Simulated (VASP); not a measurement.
# AlOs (Pm-3m) in VASP: a series of runs

The runs below take AlOs through single point, with LDA, PBEsol, BLYP.

All numbers are computed with VASP 6.6.1; they aren't measurements. Logs are shortened: lines on timing, memory, paths and dates and some standing lists are left out, and cuts for length are marked.

## 1. The cell of the first run

The structure is cubic, space group Pm-3m (No. 221). The conventional cell has a = 2.998 Å, b = 2.998 Å, c = 2.998 Å, α = 90.00°, β = 90.00°, γ = 90.00°. Within 3.4 Å of Al (site symmetry m-3m) lie 8 Os at 2.60 Å and 6 Al at 3.00 Å. Within 3.4 Å of Os (site symmetry m-3m) lie 8 Al at 2.60 Å and 6 Os at 3.00 Å.

## 2. Single point, LDA

INCAR

```
  ALGO = Normal
  EDIFF = 1E-6
  ENCUT = 600
  GGA = CA
  GGA_COMPAT = F
  ISIF = 2
  ISMEAR = -1
  LASPH = T
  LCHARG = T
  LELF = T
  LREAL = F
  LVHAR = T
  LWAVE = F
  NBANDS = 12
  NELM = 120
  PREC = Accurate
  SIGMA = 0.01
```

KPOINTS

```
Automatic mesh
0
Gamma
  5 5 5
  0.5 0.5 0.5
```

POSCAR

```
AlOs
1.0
    2.9979120000      0.0000000000      0.0000000000
    0.0000000000      2.9979120000      0.0000000000
    0.0000000000      0.0000000000      2.9979120000
Al Os
1 1
Direct
    0.0000000000      0.0000000000      0.0000000000
    0.5000000000      0.5000000000      0.5000000000
```

Potentials or basis: VASP PAW LDA potentials, release 64 (Al, Os).

Launch:

```sh
cat potpaw_LDA.64/Al/POTCAR potpaw_LDA.64/Os/POTCAR > POTCAR
mpirun -np 1 vasp_std > vasp.out
```

OUTCAR:

```text
EDIFF = 1E-6
   ENCUT = 600
   GGA = CA
   ISIF = 2
   ISMEAR = -1
   LASPH = T
   LREAL = F
   NELM = 120
   PREC = Accurate

 ion  position               nearest neighbor table
   1  0.000  0.000  0.000-   2 2.60   2 2.60   2 2.60   2 2.60   2 2.60   2 2.60   2 2.60   2 2.60

   2  0.500  0.500  0.500-   1 2.60   1 2.60   1 2.60   1 2.60   1 2.60   1 2.60   1 2.60   1 2.60

  LATTYP: Found a simple cubic cell.
 ALAT       =     2.9979120000

  Lattice vectors:

 A1 = (   2.9979120000,   0.0000000000,   0.0000000000)
 A2 = (   0.0000000000,   2.9979120000,   0.0000000000)
 A3 = (   0.0000000000,   0.0000000000,   2.9979120000)

Analysis of symmetry for initial positions (statically):
=====================================================================
 Subroutine PRICEL returns:
 Original cell was already a primitive cell.

 Routine SETGRP: Setting up the symmetry group for a
 simple cubic supercell.

 Subroutine GETGRP returns: Found 48 space group operations
 (whereof 48 operations were pure point group operations)
 out of a pool of 48 trial point group operations.

The static configuration has the point symmetry O_h .

Analysis of symmetry for dynamics (positions and initial velocities):
=====================================================================
 Subroutine PRICEL returns:
 Original cell was already a primitive cell.

 Routine SETGRP: Setting up the symmetry group for a
 simple cubic supercell.

 Subroutine GETGRP returns: Found 48 space group operations
 (whereof 48 operations were pure point group operations)
 out of a pool of 48 trial point group operations.

The dynamic configuration has the point symmetry O_h .

 Subroutine INISYM returns: Found 48 space group operations
 (whereof 48 operations are pure point group operations),
 and found     1 'primitive' translations

----------------------------------------------------------------------------------------

                                     Primitive cell

  volume of cell :      26.9437

  direct lattice vectors                    reciprocal lattice vectors
     2.997912000  0.000000000  0.000000000     0.333565495  0.000000000  0.000000000
     0.000000000  2.997912000  0.000000000     0.000000000  0.333565495  0.000000000
     0.000000000  0.000000000  2.997912000     0.000000000  0.000000000  0.333565495
[... 74 lines left out ...]
   NFREE  =      0    steps in history (QN), initial steepest desc. (CG)
   ISIF   =      2    stress and relaxation
   ISYM   =      2    0-nonsym 1-usesym 2-fastsym
   POTIM  = 0.5000    time-step for ionic-motion
   TEBEG  =    0.0;   TEEND  =   0.0 temperature during run
   PSTRESS=    0.0 pullay stress
   NELECT =      11.0000    total number of electrons
   NUPDOWN=      -1.0000    fix difference up-down
   EMIN   =  10.00;   EMAX   =-10.00  energy-range for DOS
   EFERMI =   0.00;   METHOD = LEGACY
   ISMEAR =    -1;   SIGMA  =   0.01  broadening in eV -4-tet -1-fermi 0-gaus
   EFERMI_NEDOS =   21; number of points for ismear=-14 and -15
   IALGO  =     38    algorithm
   IMIX   =      4    mixing-type and parameters
     AMIX     =   0.40;   BMIX     =  1.00
     AMIX_MAG =   1.60;   BMIX_MAG =  1.00
  volume/ion in A,a.u.               =      13.47        90.91
  Fermi-wavevector in a.u.,A,eV,Ry     =   1.214470  2.295016 20.067746  1.474938
  Thomas-Fermi vector in A             =   2.349889
   LORBIT       =      0    0 simple, 1 ext, 2 COOP (PROOUT), +10 PAW based schemes
   GGA     = CA    functional components
   LHFCALC =     F    Hartree Fock is set to
   AEXX    =    0.0000 exact exchange contribution
   IVDW    =     0    specifies the selected vdW correction
   LEPSILON=     F    determine dielectric tensor
   LRPA    =     F    only Hartree local field effects (RPA)
 non-spin polarized calculation
  energy-cutoff  :      600.00
  volume of cell :       26.94
 maximum number of plane-waves:       912
 NGX is ok and might be reduce to    24
   NGX = 11   NGY = 11   NGZ = 11

 number of electron      11.0000001 magnetization

 Free energy of the ion-electron system (eV)
  ---------------------------------------------------
  ext. energy  EPLUGINS =         0.00000000
  ---------------------------------------------------
  free energy    TOTEN  =       -17.71001446 eV

  energy without entropy =      -17.70962557  energy(sigma->0) =      -17.70982002

 E-fermi :   8.8085     XC(G=0): -12.7860

 val. band max:        8.6664827260   @ k =   0.1000   0.1000   0.1000
 cond. band min:       8.8470227984   @ k =   0.3000   0.1000   0.1000
 fundamental gap:      0.1805400724
 Fermi energy:         8.8085215413

 k-point     1 :       0.1000    0.1000    0.1000
  band No.  band energies     occupation
      1      -1.3971      2.00000
      2       4.8927      2.00000
      3       4.8927      2.00000
      4       8.4000      2.00000
      5       8.6665      2.00000
      6       8.6665      2.00000
      7      14.4573      0.00000
      8      14.4573      0.00000
      9      14.5049      0.00000
     10      20.6431      0.00000
     11      20.6431      0.00000
     12      23.8688      0.00000
[... 121 lines left out ...]
 k-point    10 :       0.5000    0.5000    0.5000
  band No.  band energies     occupation
      1       3.6177      2.00000
      2       3.6177      2.00000
      3       3.6177      2.00000
      4      11.0231      0.00000
      5      11.0593      0.00000
      6      11.0593      0.00000
      7      12.4466      0.00000
      8      12.4466      0.00000
      9      12.4466      0.00000
     10      17.4668      0.00000
     11      18.6213      0.00000
     12      18.6214      0.00000

------------------------ aborting loop because EDIFF is reached ----------------------------------------

  FORCE on cell =-STRESS in cart. coord.  units (eV):
  Direction    XX          YY          ZZ          XY          YZ          ZX
  --------------------------------------------------------------------------------------
  -------------------------------------------------------------------------------------
  Total       -0.9901289     -0.9901289     -0.9901289     -0.0000000     -0.0000000      0.0000000
  in kB      -58.8770032    -58.8770032    -58.8770032     -0.0000000     -0.0000000      0.0000000
  external PRESSURE =     -58.8770032 kB  Pullay stress =       0.0000000 kB

 VOLUME and BASIS-vectors are now :
 -----------------------------------------------------------------------------
  energy-cutoff  :      600.00
  volume of cell :       26.94
      direct lattice vectors                 reciprocal lattice vectors
     2.997912000  0.000000000  0.000000000     0.333565495  0.000000000  0.000000000
     0.000000000  2.997912000  0.000000000     0.000000000  0.333565495  0.000000000
     0.000000000  0.000000000  2.997912000     0.000000000  0.000000000  0.333565495

 POSITION                                       TOTAL-FORCE (eV/Angst)
 -----------------------------------------------------------------------------------
      0.00000      0.00000      0.00000         0.000000      0.000000      0.000000
      1.49896      1.49896      1.49896         0.000000      0.000000      0.000000
 -----------------------------------------------------------------------------------
    total drift:                                0.000000     -0.000000     -0.000000

  FREE ENERGIE OF THE ION-ELECTRON SYSTEM (eV)
  ---------------------------------------------------
  free  energy   TOTEN  =       -17.7100144624 eV

  energy  without entropy=      -17.7096255721  energy(sigma->0) =      -17.70982002
```

OSZICAR:

```text
N       E                     dE             d eps       ncg     rms          rms(c)
DAV:   1     0.398988841887E+02    0.39899E+02   -0.49772E+03   240   0.856E+02
DAV:   2    -0.162746618438E+02   -0.56174E+02   -0.51545E+02   260   0.207E+02
DAV:   3    -0.185882183293E+02   -0.23136E+01   -0.22940E+01   292   0.369E+01
DAV:   4    -0.186051099977E+02   -0.16892E-01   -0.16885E-01   280   0.370E+00
DAV:   5    -0.186053227514E+02   -0.21275E-03   -0.21275E-03   284   0.419E-01    0.208E+01
DAV:   6    -0.178086418541E+02    0.79668E+00   -0.22066E+00   316   0.113E+01    0.579E+00
DAV:   7    -0.177343016983E+02    0.74340E-01   -0.95268E-02   252   0.221E+00    0.288E+00
DAV:   8    -0.177100243115E+02    0.24277E-01   -0.17845E-02   264   0.782E-01    0.250E-01
DAV:   9    -0.177100325448E+02   -0.82333E-05   -0.33421E-04   272   0.162E-01    0.127E-01
DAV:  10    -0.177100149152E+02    0.17630E-04   -0.34958E-05   280   0.364E-02    0.155E-02
DAV:  11    -0.177100144624E+02    0.45274E-06   -0.18818E-06   216   0.110E-02
   1 F= -.17710014E+02 E0= -.17709820E+02  d E =-.388890E-03
```

stdout:

```text
POSCAR found type information on POSCAR AlOs
 POSCAR found :  2 types and       2 ions
 scaLAPACK will be used
 LDA part: xc-table for (Slater(with rela. corr.)+CA(PZ))
 , standard interpolation
 POSCAR, INCAR and KPOINTS ok, starting setup
 FFT: planning ... GRIDC
 FFT: planning ... GRID_SOFT
 FFT: planning ... GRID
 WAVECAR not read
 entering main loop
```

Run time: 1.6 s. Hardware: 1 thread of Intel Xeon 6975P-C (Granite Rapids), shared host; peak memory 0.12 GiB.

Results:

```yaml
Free_energy: -17.7100 eV
Pressure: -5.9 GPa
Band_gap_on_the_k_mesh: zero (an odd number of electrons rules out a gap without spin polarisation)
```

Levels at points of the mesh, in eV from the Fermi level:
```
           k point  band 3  band 4  band 5  band 6  band 7  band 8
(0.50, 0.50, 0.50)   -5.19    2.21    2.25    2.25    3.64    3.64
```

Caveat: the k points lie up to 0.42 Å⁻¹ apart, too coarse for converged energies and pressures of a metal; spin-orbit coupling is left out, which moves the levels of the heavy elements.

## 3. Single point, PBEsol

INCAR

```
PREC = Accurate
ENCUT = 600
EDIFF = 1E-6
ISMEAR = -1
SIGMA = 0.01
LREAL = F
LASPH = T
NELM = 120
ALGO = Normal
ISIF = 2
LWAVE = F
LCHARG = F
GGA = PS
NBANDS = 12
GGA_COMPAT = F
```

KPOINTS is that of step 2.

POSCAR is that of step 2.

Potentials or basis: VASP PAW PBE potentials, release 64 (Al, Os).

Launch:

```sh
cat potpaw_PBE.64/Al/POTCAR potpaw_PBE.64/Os/POTCAR > POTCAR
mpirun -np 1 vasp_std > vasp.out
```

It took 1.9 s on 1 thread of Intel Xeon 6975P-C (Granite Rapids), shared host; peak memory 0.13 GiB.

It converged, with:

| Quantity | Value |
| --- | --- |
| Free energy | -17.1443 eV |
| Pressure | -1.2 GPa |
| Band gap on the k mesh | zero (an odd number of electrons rules out a gap without spin polarisation) |

Levels at points of the mesh, in eV from the Fermi level:
| k point | band 1 | band 2 | band 3 | band 4 | band 5 | band 6 | band 7 | band 8 | band 9 | band 10 |
| --- | --- | --- | --- | --- | --- | --- | --- | --- | --- | --- |
| (0.50, 0.50, 0.50) | -5.24 | -5.24 | -5.24 | 2.28 | 2.28 | 2.30 | 3.53 | 3.53 | 3.53 | 8.60 |

Caveat: the k points lie up to 0.42 Å⁻¹ apart, too coarse for converged energies and pressures of a metal; the PAW data sets were made with another functional, which shifts forces and pressure a little; spin-orbit coupling is left out, which moves the levels of the heavy elements.

(Continued in part 2 of 2.)
